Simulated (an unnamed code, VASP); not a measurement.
# HfPbO3 in two plane-wave programs, part 2 of 2

One calculation is typed for both programs; each brings its own data sets. How far apart do they land? Of the first pair: The two relaxations start from unlike cells of this crystal (the structure described is the unnamed code's start), so only their ends are compared.

VASP 6.6.1 and the unnamed code.

So far: Set-up; VASP: relaxation of cell and atoms, LDA.

### Step 3. The unnamed code: relaxation of cell and atoms, LDA

Level of this step: the unnamed code beside VASP: Kohn-Sham DFT, plane waves, LDA (unnamed code).

The unnamed code runs on its PAW soft_1 files.

Its own start cell and the same functional (in two slightly different forms) and mesh now go to the unnamed code, which takes its cutoff from its data sets.

Input file input.yaml:

```yaml
crystal:
  lattice:
    - [4.1192745176, 0.0, 0.0]
    - [0.0, 4.1192745176, 0.0]
    - [0.0, 0.0, 4.1192745176]
  atoms:
    - { symbol: Hf, position: [0.5, 0.5, 0.5] }
    - { symbol: Pb, position: [0.0, 0.0, 0.0] }
    - { symbol: O, position: [0.0, 0.5, 0.5] }
    - { symbol: O, position: [0.5, 0.0, 0.5] }
    - { symbol: O, position: [0.5, 0.5, 0.0] }
kpoints:
  mp_grid: { grid: [12, 12, 12] }
hamiltonian:
  xc: lda
  pseudopotentials: { kind: paw, paw: { folder: soft_1 }, xc_functional: pbe }
scf:
  occupations: { method: fixed }
output:
  forces: true
  stress: true
  eigenvalues: true
relax:
  adjacent_minimum: "off"
  f_tol: 0.001
  max_steps: 60
  cell: { stress_tol: 0.01 }
```

Started as:

```console
> dft run input.yaml --threads 8 --pin off --max-ram 16384MiB --backend cpu --events-out ev --progress --plain --runs-dir out
```

Numbers of over 12 decimals in the logs are rounded to 6 here.

The log of the run:

```text
Engine: dft, aarch64-unknown-linux-gnu
Pseudopotentials: kind: paw
Pseudopotential: Hf, paw, valence charge 26, recommended cutoff 420 eV (normal), soft_1/Hf.paw
Pseudopotential: Pb, paw, valence charge 14, recommended cutoff 420 eV (normal), soft_1/Pb.paw
Pseudopotential: O, paw, valence charge 6, recommended cutoff 420 eV (normal), soft_1/O.paw
Functional definition: SPW92
  exchange = slater_x
  correlation = pw_c
Crystal: 5 atoms, lattice volume = 69.898 Å³
Basis set: ecut = 420 eV, 1357 PW (Γ)
Bands: 35, of which v1, the nominal top of the filled ones, is band 29 counted from 1 (28 counted from 0)
Symmetry: 48 space group operations
Space group: Pm-3m (ITA 221), of the structure as read, at distance tolerance 4.1e-5 Å
k-points: 84 of 1728
Non-local potential: Hf, projectors of the file, l = 0: 3, l = 1: 2, l = 2: 2, l = 3: 3
Non-local potential: Pb, projectors of the file, l = 0: 2, l = 1: 2, l = 2: 2, l = 3: 1
Non-local potential: O, projectors of the file, l = 0: 2, l = 1: 2, l = 2: 1
PAW form: soft (Blöchl's): semilocal exchange-correlation on the pseudo side does not see the compensation charge
PAW frozen core: Hf, regenerated for the run's functional, and the local potential with it (the file was generated under x = pbe(κ = 0.804, μ = 0.219515), c = pbe(β = 0.066725))
PAW frozen core: Pb, regenerated for the run's functional, and the local potential with it (the file was generated under x = pbe(κ = 0.804, μ = 0.219515), c = pbe(β = 0.066725))
PAW frozen core: O, regenerated for the run's functional, and the local potential with it (the file was generated under x = pbe(κ = 0.804, μ = 0.219515), c = pbe(β = 0.066725))
PAW one-centre angular grid: Hf, 590 points (default); XC on 64 Gauss nodes
PAW one-centre angular grid: Pb, 590 points (default); XC on 64 Gauss nodes
PAW one-centre angular grid: O, 110 points (default); XC on 64 Gauss nodes
Initial density: superposition of atomic densities (chi_scale 0.1, normalization cell, long waves kept (reshape's long-wave potential 0.01 eV rms))
Initial wavefunctions: pseudopotential atomic-orbital guess
Functional: x = slater, c = lda
SCF iter   1: F=—  HF=-28756.249189 eV  |F-HF|=—  |Δ(HF+E_count)|=         —  Δρ=9.31e-2  dr2=9.59e0  ethr=3.10e-3  ⟨swp⟩=4.3  Hψ=9394  notcnv=0  defer=236
preconditioner: auto → Resta (q_TF=auto, 2.645 Å⁻¹)  ε∞=5.2  [insulator: Δε(μ)=1.514 eV  Ē_g=15.367 eV  n_scr=26 (ndim 8)  ℏωp=31.4 eV  f_vac=0.000  ε∞_Penn≈5.2]
SCF iter   2: F=—  HF=-28753.654459 eV  |F-HF|=—  |Δ(HF+E_count)|=    2.59e0  Δρ=4.21e-2  dr2=2.42e0  ethr=3.10e-3  ⟨swp⟩=3.0  Hψ=6579  notcnv=0  defer=280
SCF iter   3: F=—  HF=-28752.817111 eV  |F-HF|=—  |Δ(HF+E_count)|=   8.37e-1  Δρ=3.13e-2  dr2=7.02e-1  ethr=3.10e-3  ⟨swp⟩=2.8  Hψ=6180  notcnv=0  defer=275
SCF iter   4: F=—  HF=-28752.519166 eV  |F-HF|=—  |Δ(HF+E_count)|=   2.98e-1  Δρ=9.22e-3  dr2=4.98e-2  ethr=1.21e-3  ⟨swp⟩=2.3  Hψ=6332  notcnv=0  defer=306
SCF iter   5: F=—  HF=-28752.520961 eV  |F-HF|=—  |Δ(HF+E_count)|=   1.80e-3  Δρ=5.32e-3  dr2=1.73e-2  ethr=8.59e-5  ⟨swp⟩=3.1  Hψ=5626  notcnv=0  defer=324
SCF iter   6: F=—  HF=-28752.516961 eV  |F-HF|=—  |Δ(HF+E_count)|=   4.00e-3  Δρ=9.13e-4  dr2=8.76e-4  ethr=2.98e-5  ⟨swp⟩=2.1  Hψ=4837  notcnv=0  defer=322
SCF iter   7: F=—  HF=-28752.516826 eV  |F-HF|=—  |Δ(HF+E_count)|=   1.36e-4  Δρ=4.90e-4  dr2=1.74e-4  ethr=1.51e-6  ⟨swp⟩=2.1  Hψ=5458  notcnv=0  defer=325
SCF iter   8: F=—  HF=-28752.516874 eV  |F-HF|=—  |Δ(HF+E_count)|=   4.85e-5  Δρ=9.76e-5  dr2=7.55e-6  ethr=3.00e-7  ⟨swp⟩=2.0  Hψ=5160  notcnv=0  defer=296
SCF iter   9: F=—  HF=-28752.516879 eV  |F-HF|=—  |Δ(HF+E_count)|=   4.73e-6  Δρ=1.88e-5  dr2=2.16e-7  ethr=1.30e-8  ⟨swp⟩=2.0  Hψ=5290  notcnv=0  defer=142
SCF iter  10: F=-28752.516879 eV  HF=-28752.516879 eV  |F-HF|=1.46e-10  |Δ(HF+E_count)|=   2.22e-8  Δρ=1.74e-6  dr2=1.92e-9  ethr=1.72e-10  ⟨swp⟩=11.3  Hψ=15174  notcnv=0
SCF 1 converged in 10 iterations: F = -28752.516879 eV  dr2 = 1.92e-9
  greatest PAW one-centre occupation: 0.999 electrons in one spin orbital (limit 2), on the Hf atom at site 0 (counted from 0), in its partial waves of l = 3
relax step   1: F+E_penalty+E_count = -28752.51687908 eV  Δ(F+E_penalty+E_count) = +0.000e0 eV  max|allowed force component| = 1.657e-29 eV/Å  Δτ_max = 0.0000 Å  P = -4.703 GPa  Ω = 69.898 Å³  (10 SCF iters, dr2 threshold 1.00e-7 eV, accepted)
[...]
relax step   5: F+E_penalty+E_count = -28752.54420816 eV  Δ(F+E_penalty+E_count) = +4.634e-3 eV  max|allowed force component| = 1.141e-29 eV/Å  Δτ_max = 0.0000 Å  P = -0.125 GPa  Ω = 68.124 Å³  stress off target by 1.25e-1 GPa  SCF on the basis re-selected at this cell (its energy is not comparable with the rows above)  (8 SCF iters)
[...]
relax step   6: F+E_penalty+E_count = -28752.54435852 eV  Δ(F+E_penalty+E_count) = -1.504e-4 eV  max|allowed force component| = 1.091e-29 eV/Å  Δτ_max = 0.0000 Å  P = -0.001 GPa  Ω = 68.080 Å³  energy of the carried Pulay correction = +1.331e-4 eV  (4 SCF iters, dr2 threshold 3.90e-8 eV, accepted)
[...]
relax step   7: F+E_penalty+E_count = -28752.54414833 eV  Δ(F+E_penalty+E_count) = +2.102e-4 eV  max|allowed force component| = 1.504e-29 eV/Å  Δτ_max = 0.0000 Å  P = -0.002 GPa  Ω = 68.080 Å³  stress off target by 1.94e-3 GPa  SCF on the basis re-selected at this cell (its energy is not comparable with the rows above)  (8 SCF iters)
basis re-selected at this cell: Δ(F+E_penalty+E_count) = +2.102e-4 eV, ΔP = -0.001 GPa vs the last step (what re-selecting the basis moved, of the pressure what is left beyond the Pulay correction that the steps carried, after the strain that the cell walked since its last selection, with what the two solves' SCF thresholds leave and, on support functions, any second-order correction that the steps lacked; it is no m [...]
SCF converged after 8 iterations
Free energy (F): -28752.544148 eV
Harris-Foulkes:  -28752.544148 eV  (|F-HF|=1.09e-11)
Internal energy: -28752.544148 eV  (E = F + TS)
E sigma→0 (E₀):  -28752.544148 eV
Fermi energy:    11.215888 eV
--- Per-component energies (eV) ---
  E_band       = -73.850740
  E_kinetic    = 1201.987754
  E_local      = -9308.849875  (includes V_loc(G=0)·N_el)
  E_nonlocal   = 552.074624
  E_hartree    = 4311.457155
  E_xc         = -681.758167
  E_vxc        = -667.442238  (∫ρ·V_xc dr)
  E_paw        = -18000.037240  (= ΣΔE_a)
  E_vpaw       = -474.537738  (= ΣTr[D̂ρ^β])
  E_aug_tail   = 0.002424  (compensation charges beyond the density's cutoff)
  E_ewald      = -6830.091052
  E_core_change = 2.670228  (= ΣΔE_core)
  E_smearing   = -0.000000  (= −TS)
  E_closure    = -0.000000  (closes the sum)
  Σ components = -28752.544148   (vs F -28752.544148, Δ=0.00e0)
--- Forces (eV/Å), atoms counted from 1 ---
  atom   1  Hf    -0.00000000     0.00000000     0.00000000
  atom   2  Pb    -0.00000000    -0.00000000     0.00000000
  atom   3  O     -0.00000000     0.00000000     0.00000000
  atom   4  O     -0.00000000     0.00000000     0.00000000
  atom   5  O     -0.00000000     0.00000000     0.00000000
  max |Σ_I F_I| component: 3.00e-29 eV/Å
--- Stress (GPa, compression-positive) ---
       -0.001935       0.000000      -0.000000
        0.000000      -0.001935       0.000000
       -0.000000       0.000000      -0.001935
  P = ⅓ Tr σ = -0.0019 GPa (-0.019 kbar)
--- Band table (eV; the first three rows and the last of 84) ---
  k-point 0: bands = [... 25 lower, 10.1097, 10.8490, 10.8490, 10.8490, 15.3627, 15.3627, 15.3627, 17.8898, ... 2 higher]
  k-point 1: bands = [... 25 lower, 10.0923, 10.6357, 10.8272, 10.8272, 15.3660, 15.5177, 15.5177, 17.4369, ... 2 higher]
  k-point 2: bands = [... 25 lower, 10.0457, 10.2244, 10.7917, 10.7917, 15.3751, 15.9072, 15.9072, 16.5270, ... 2 higher]
  k-point 83: bands = [... 25 lower, 7.1231, 11.1047, 11.1047, 11.1047, 17.0990, 17.0990, 17.0990, 19.4605, ... 2 higher]
--- Relaxed structure (5 steps of the walk, 5 accepted, 2 SCFs on fresh bases) ---
  F+E_penalty+E_count = -28752.54414833 eV   max|allowed force component| = 1.504e-29 eV/Å   (the final SCF, on the basis selected at the relaxed cell)
  cell:  # Å, volume = 68.0800 Å³
    - [4.083256, 0, 0]
    - [0, 4.083256, 0]
    - [0, 0, 4.083256]
  atoms:
    - { symbol: Hf, position: [0.5, 0.5, 0.5] }
    - { symbol: Pb, position: [0, 0, 0] }
    - { symbol: O, position: [0, 0.5, 0.5] }
    - { symbol: O, position: [0.5, 0, 0.5] }
    - { symbol: O, position: [0.5, 0.5, 0] }
```

It took 11 s on 8 threads of Arm Neoverse V2, shared host; peak memory 0.57 GiB.

### Step 4. Side by side

Known differences besides the potentials themselves: fixed occupations in the unnamed code, narrow Gaussian smearing in VASP; the data sets hold 58 valence electrons in the unnamed code (on its PAW soft_1 files) and 42 in VASP; the cutoff is 420 eV in the unnamed code and 600 eV in VASP; VASP's log shows a relativistic correction to its local exchange, the unnamed code's none; the unnamed code adds a Pulay correction to the stress that steers its cell, VASP none. Total energies have different zeros and are not compared.

Compared:

| quantity | unnamed code | VASP | difference |
| --- | --- | --- | --- |
| volume (Å³) | 68.08 | 67.58 | +0.74 % |
| edge a after relaxation, in the typed setting (Å) | 4.083 | 4.073 | +0.25 % |

### Step 5. VASP: relaxation of cell and atoms, r2SCAN

The relaxed volume is the usual yardstick between codes: in a stiff, nearly cubic crystal its relative difference is about their pressure difference at one cell divided by the bulk modulus.

Input file INCAR:

```
SYSTEM = HfPbO3
PREC = Accurate
ENCUT = 660
EDIFF = 1E-07
NELM = 120
ISMEAR = 0
SIGMA = 0.01
LREAL = .FALSE.
ALGO = Normal
METAGGA = R2SCAN
LASPH = .TRUE.
NBANDS = 27
LORBIT = 11
LWAVE = .FALSE.
LCHARG = .FALSE.
ISIF = 3
IBRION = 2
NSW = 80
EDIFFG = -0.005
GGA_COMPAT = .FALSE.
NELMIN = 4
EFERMI = MIDGAP
LMIXTAU = .TRUE.
KPAR = 2
```

Input file POSCAR:

```
HfPbO3
1.0
    4.1192750000      0.0000000000      0.0000000000
    0.0000000000      4.1192750000      0.0000000000
    0.0000000000      0.0000000000      4.1192750000
Hf Pb O
1 1 3
Direct
    0.4999998786      0.4999998786      0.4999998786
    0.9999998786      0.9999998786      0.9999998786
    0.9999998786      0.4999998786      0.4999998786
    0.4999998786      0.9999998786      0.4999998786
    0.4999998786      0.4999998786      0.9999998786
```

Input file KPOINTS:

```
Automatic mesh
0
Gamma
12 12 12
0 0 0
```

PAW data sets: Hf_pv, Pb_d and O (PBE family, release 64).

Started as:

```console
> mpirun -np 2 vasp_std
```

The log of the run:

```text
[banner, memory and clock lines left out]
running    2 mpi-ranks, on    1 nodes
[...]
[... a notice as in an earlier step ...]

 LDA part: xc-table for (None), standard interpolation
 POSCAR, INCAR and KPOINTS ok, starting setup
[...]
entering main loop
       N       E                     dE             d eps       ncg     rms          rms(c)
DAV:   1     0.395105977588E+03    0.39511E+03   -0.25808E+04  4544   0.212E+03
DAV:   2    -0.959755667002E+02   -0.49108E+03   -0.47160E+03  5069   0.539E+02
DAV:   3    -0.151037999264E+03   -0.55062E+02   -0.53737E+02  5578   0.171E+02
DAV:   4    -0.153134281014E+03   -0.20963E+01   -0.20863E+01  5510   0.338E+01
[...]
DAV:  22    -0.133361458980E+03    0.67259E-06   -0.85782E-08  3142   0.316E-03    0.224E-03
DAV:  23    -0.133361459787E+03   -0.80741E-06   -0.38239E-07  4456   0.582E-03    0.716E-04
DAV:  24    -0.133361459776E+03    0.11212E-07   -0.12111E-08  2268   0.132E-03
   1 F= -.13336146E+03 E0= -.13336146E+03  d E =-.133361E+03
[... from here on, the cycles between the ionic steps are left out ...]
   2 F= -.13336146E+03 E0= -.13336146E+03  d E =0.440835E-05
   3 F= -.13336158E+03 E0= -.13336158E+03  d E =-.116235E-03
   4 F= -.13336157E+03 E0= -.13336157E+03  d E =-.109246E-03
[...]
reached required accuracy - stopping structural energy minimisation
```

From OUTCAR (step 5):

```text
  Total       -0.0098633     -0.0098633     -0.0098633     -0.0000000     -0.0000000      0.0000000
  in kB       -0.2263840     -0.2263840     -0.2263840     -0.0000000     -0.0000000      0.0000000
  external PRESSURE =      -0.2263840 kB  Pullay stress =       0.0000000 kB

 POSITION                                       TOTAL-FORCE (eV/Angst)
 -----------------------------------------------------------------------------------
      2.05873      2.05873      2.05873         0.000000      0.000000      0.000000
      4.11746      4.11746      4.11746         0.000000      0.000000      0.000000
      4.11746      2.05873      2.05873        -0.000000     -0.000000      0.000000
      2.05873      4.11746      2.05873        -0.000000     -0.000000      0.000000
      2.05873      2.05873      4.11746        -0.000000     -0.000000      0.000000
 -----------------------------------------------------------------------------------
    total drift:                                0.002234      0.002234      0.002234

  FREE ENERGIE OF THE ION-ELECTRON SYSTEM (eV)
  ---------------------------------------------------
  free  energy   TOTEN  =      -133.3615690218 eV

  energy  without entropy=     -133.3615690218  energy(sigma->0) =     -133.36156902

[... 2 parts as in an earlier step ...]

[... 2 further parts left out ...]
[key lines of the parts left out:]
E-fermi :   5.4083
```

### Step 6. The unnamed code: relaxation of cell and atoms, r2SCAN

The same cell, functional and mesh now go to the unnamed code, which takes its cutoff from its data sets.

The cell is taken from a series of runs on this material, whose earlier steps may have relaxed, scaled, displaced or heated it; both programs get it as it stands.

Edit input.yaml of step 3 so:

```diff
@@ -14,4 +14,4 @@
 hamiltonian:
-  xc: lda
-  pseudopotentials: { kind: paw, paw: { folder: soft_1 }, xc_functional: pbe }
+  xc: r2scan
+  pseudopotentials: { kind: paw, paw: { folder: soft_1 } }
 scf:
```

Started as:

```console
> dft run input.yaml --threads 8 --pin off --max-ram 16384MiB --backend cpu --events-out ev --progress --plain --runs-dir out
```

The log of the run:

```text
[...]
Crystal: 5 atoms, lattice volume = 69.898 Å³
Basis set: ecut = 500 eV, 1791 PW (Γ), exchange–correlation on 128×128×128 points (64 copies of the dense FFT grid, shifted against one another)
Bands: 35, of which v1, the nominal top of the filled ones, is band 29 counted from 1 (28 counted from 0)
Symmetry: 48 space group operations
[...]
k-points: 84 of 1728
[...]
--- Relaxed structure (4 steps of the walk, 4 accepted, 1 SCFs on fresh bases) ---
[...]
cell:  # Å, volume = 70.5602 Å³
    - [4.132250, 0, 0]
    - [0, 4.132250, 0]
    - [0, 0, 4.132250]
  atoms:
    - { symbol: Hf, position: [0.5, 0.5, 0.5] }
    - { symbol: Pb, position: [0, 0, 0] }
    - { symbol: O, position: [0, 0.5, 0.5] }
    - { symbol: O, position: [0.5, 0, 0.5] }
    - { symbol: O, position: [0.5, 0.5, 0] }
[key lines of the parts left out:]
SCF converged after 7 iterations
Free energy (F): -29368.247884 eV
Fermi energy:    10.682150 eV
P = ⅓ Tr σ = -0.0019 GPa (-0.019 kbar)
```

The job ended after 17 s (8 threads of Arm Neoverse V2, shared host; peak memory 0.74 GiB).

### Step 7. Side by side

What differs besides the data sets and the points named for the pairs above, as far as they apply: VASP keeps PBE cores, the unnamed code makes them for the functional; the data sets hold 58 valence electrons in the unnamed code (on its PAW soft_1 files) and 42 in VASP; the cutoff is 500 eV in the unnamed code and 660 eV in VASP. Total energies have different zeros and are not compared.

The two programs side by side:

```
                                         quantity  unnamed  VASP  difference
                                      volume (Å³)   70.56  69.81     +1.08 %
edge a after relaxation, in the typed setting (Å)   4.132  4.117     +0.36 %
```

### Step 8. Outcome

* difference in volume (relaxation of cell and atoms, LDA): 0.74 %
* difference in volume (relaxation of cell and atoms, r2SCAN): 1.1 %

**Reading.** The difference in volume is 1.1 % (relaxation of cell and atoms, r2SCAN), within the 1.2 % picked in this series as the mark of a large difference, as far as the stopping tolerances let one tell. The data sets hold unlike numbers of valence electrons (58 in the unnamed code and 42 in VASP), so part of the differences may come from the potentials. How closely two codes agree says nothing of how well the functional describes the real material.

[Lines on the potential files, build, host, timing and source positions are cut from VASP's logs without a mark.]

[Logs are printed without paths, hosts, clocks, repeated set-up lines and the standing remarks that a program may print on its own settings, such as how far it seeks lower states.]

[Hosts, paths, dates, database ids (printed as entryN), source tags and the programs' standing remarks are cut or masked in the printed files.]

[VASP runs that did not converge can be left out without a line of their own.]
